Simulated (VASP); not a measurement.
# MnRh (Pm-3m) in VASP: settings compared, part 2 of 2

VASP 6.6.1. The steps go on from the part before.

## Step 6: Single point, PBE, collinear spin, ferromagnetic start

The input, INCAR:

```
SYSTEM = MnRh
PREC = Accurate ; ENCUT = 520
EDIFF = 1E-6 ; ISMEAR = -1
SIGMA = 0.05 ; LREAL = .FALSE.
LASPH = .TRUE. ; NELM = 120
ALGO = Normal ; ISIF = 2
LWAVE = .FALSE. ; LCHARG = .TRUE.
ISPIN = 2 ; MAGMOM = 2.1 5.5
LORBIT = 11 ; LMAXMIX = 4
GGA = PE ; LELF = .TRUE.
LVHAR = .TRUE.
```

The input, KPOINTS:

```
Automatic mesh
0
G
  9 9 9
  0 0 0
```

The input, POSCAR:

```
MnRh
1.0
    3.0440000000      0.0000000000      0.0000000000
    0.0000000000      3.0440000000      0.0000000000
    0.0000000000      0.0000000000      3.0440000000
Rh Mn
1 1
Direct
    0.5000000000      0.5000000000      0.5000000000
    0.0000000000      0.0000000000      0.0000000000
```

Potentials or basis: VASP PAW PBE potentials, release 64 (Rh_pv, Mn_pv).

The run is started by

```
> cat potpaw_PBE.64/Rh_pv/POTCAR potpaw_PBE.64/Mn_pv/POTCAR > POTCAR
> mpirun -np 1 vasp_std > vasp.out
```

OUTCAR:

```text
SYSTEM = MnRh
   PREC = Accurate
   ENCUT = 520
   EDIFF = 1E-6
   ISMEAR = -1
   LREAL = .FALSE.
   LASPH = .TRUE.
   NELM = 120
   ISIF = 2
   ISPIN = 2
   LORBIT = 11
   GGA = PE

 ion  position               nearest neighbor table
   1  0.500  0.500  0.500-   2 2.64   2 2.64   2 2.64   2 2.64   2 2.64   2 2.64   2 2.64   2 2.64

   2  0.000  0.000  0.000-   1 2.64   1 2.64   1 2.64   1 2.64   1 2.64   1 2.64   1 2.64   1 2.64

  LATTYP: Found a simple cubic cell.
 ALAT       =     3.0440000000

  Lattice vectors:

 A1 = (   3.0440000000,   0.0000000000,   0.0000000000)
 A2 = (   0.0000000000,   3.0440000000,   0.0000000000)
 A3 = (   0.0000000000,   0.0000000000,   3.0440000000)

Analysis of symmetry for initial positions (statically):
=====================================================================
 Subroutine PRICEL returns:
 Original cell was already a primitive cell.

 Routine SETGRP: Setting up the symmetry group for a
 simple cubic supercell.

 Subroutine GETGRP returns: Found 48 space group operations
 (whereof 48 operations were pure point group operations)
[... 792 lines left out ...]
 k-point     1 :       0.0000    0.0000    0.0000
  band No.  band energies     occupation
      1     -36.5952      1.00000
      2     -36.5952      1.00000
      3     -36.5952      1.00000
      4     -36.2446      1.00000
      5     -36.2446      1.00000
      6     -36.2446      1.00000
[... 589 lines left out ...]
     21      23.5349      0.00000
     22      24.7080      0.00000

 [... further k-points ...]
[... 5 lines left out ...]
  --------------------------------------------------------------------------------------
  -------------------------------------------------------------------------------------
  Total       -0.3416630     -0.3416630     -0.3416630      0.0000000     -0.0000000      0.0000000
  in kB      -19.4077251    -19.4077251    -19.4077251      0.0000000     -0.0000000      0.0000000
  external PRESSURE =     -19.4077251 kB  Pullay stress =       0.0000000 kB

 VOLUME and BASIS-vectors are now :
 -----------------------------------------------------------------------------
  energy-cutoff  :      520.00
  volume of cell :       28.21
      direct lattice vectors                 reciprocal lattice vectors
     3.044000000  0.000000000  0.000000000     0.328515112  0.000000000  0.000000000
     0.000000000  3.044000000  0.000000000     0.000000000  0.328515112  0.000000000
     0.000000000  0.000000000  3.044000000     0.000000000  0.000000000  0.328515112

 POSITION                                       TOTAL-FORCE (eV/Angst)
 -----------------------------------------------------------------------------------
      1.52200      1.52200      1.52200         0.000000      0.000000      0.000000
      0.00000      0.00000      0.00000         0.000000      0.000000      0.000000
 -----------------------------------------------------------------------------------
    total drift:                                0.000000      0.000000     -0.000000

  FREE ENERGIE OF THE ION-ELECTRON SYSTEM (eV)
  ---------------------------------------------------
  free  energy   TOTEN  =       -16.5896703463 eV

  energy  without entropy=      -16.5736277370  energy(sigma->0) =      -16.58164904

 total charge

# of ion       s       p       d       tot
------------------------------------------
    1        0.389   6.258   7.152  13.798
    2        0.347   6.273   4.934  11.554
--------------------------------------------------
tot          0.736  12.531  12.086  25.352

 magnetization (x)

# of ion       s       p       d       tot
------------------------------------------
    1       -0.019  -0.013   0.530   0.498
    2        0.022   0.015   3.460   3.497
--------------------------------------------------
tot          0.003   0.002   3.990   3.996
```

OSZICAR:

```text
N       E                     dE             d eps       ncg     rms          rms(c)
DAV:   1     0.297506156183E+03    0.29751E+03   -0.16813E+04  3136   0.156E+03
DAV:   2    -0.770754615449E+01   -0.30521E+03   -0.29191E+03  3122   0.452E+02
DAV:   3    -0.169248399082E+02   -0.92173E+01   -0.91401E+01  3548   0.902E+01
DAV:   4    -0.170138024654E+02   -0.88963E-01   -0.88953E-01  3378   0.877E+00
DAV:   5    -0.170155280922E+02   -0.17256E-02   -0.17256E-02  3662   0.124E+00    0.211E+01
DAV:   6    -0.207864499828E+02   -0.37709E+01   -0.24703E+01  3236   0.529E+01    0.281E+01
DAV:   7    -0.166210837045E+02    0.41654E+01   -0.37323E+01  3370   0.483E+01    0.968E+00
DAV:   8    -0.165477239232E+02    0.73360E-01   -0.94354E-01  3260   0.107E+01    0.417E+00
DAV:   9    -0.165906291242E+02   -0.42905E-01   -0.14056E-01  3506   0.399E+00    0.218E+00
DAV:  10    -0.165896947685E+02    0.93436E-03   -0.19335E-02  3554   0.150E+00    0.108E+00
DAV:  11    -0.165893263260E+02    0.36844E-03   -0.56228E-03  3470   0.897E-01    0.292E-01
DAV:  12    -0.165896972735E+02   -0.37095E-03   -0.13844E-03  3236   0.470E-01    0.787E-02
DAV:  13    -0.165896686493E+02    0.28624E-04   -0.10447E-04  3640   0.131E-01    0.306E-02
DAV:  14    -0.165896698722E+02   -0.12229E-05   -0.12349E-05  3260   0.311E-02    0.161E-02
DAV:  15    -0.165896703463E+02   -0.47410E-06   -0.15423E-06  2368   0.124E-02
   1 F= -.16589670E+02 E0= -.16581649E+02  d E =-.160426E-01  mag=     4.0878
```

Run time: 21 s. Hardware: 1 thread of Intel Xeon Platinum 8488C (Sapphire Rapids), shared host; peak memory 0.17 GiB.

Results:

```yaml
Free_energy: -16.5897 eV
Pressure: -1.9 GPa
Band_gap_on_the_k_mesh: none (metal or under the smearing width)
Net_moment: 4.09 μB per cell
Site_moments: Rh +0.50; Mn +3.50 μB
Valence_electrons_inside_the_program's_atomic_spheres: Rh 13.80; Mn 11.55
```

## Step 7: The reference run

An earlier run on the cell as given: functional PBE; potentials or basis VASP PAW PBE potentials, release 64 (Rh_pv, Mn_pv); cutoff 520 eV; k mesh 9 × 9 × 9; occupations fermi-dirac, width 0.05 eV; collinear spin, ferromagnetic start; starting moments [0.6, 4.0] μB.

* Pressure: -1.9 GPa
* Band gap on the k mesh: none (metal or under the smearing width)
* Net moment: 4.09 μB per cell
* Site moments: Rh +0.50; Mn +3.50 μB
* Valence electrons inside the program's atomic spheres: Rh 13.80; Mn 11.55
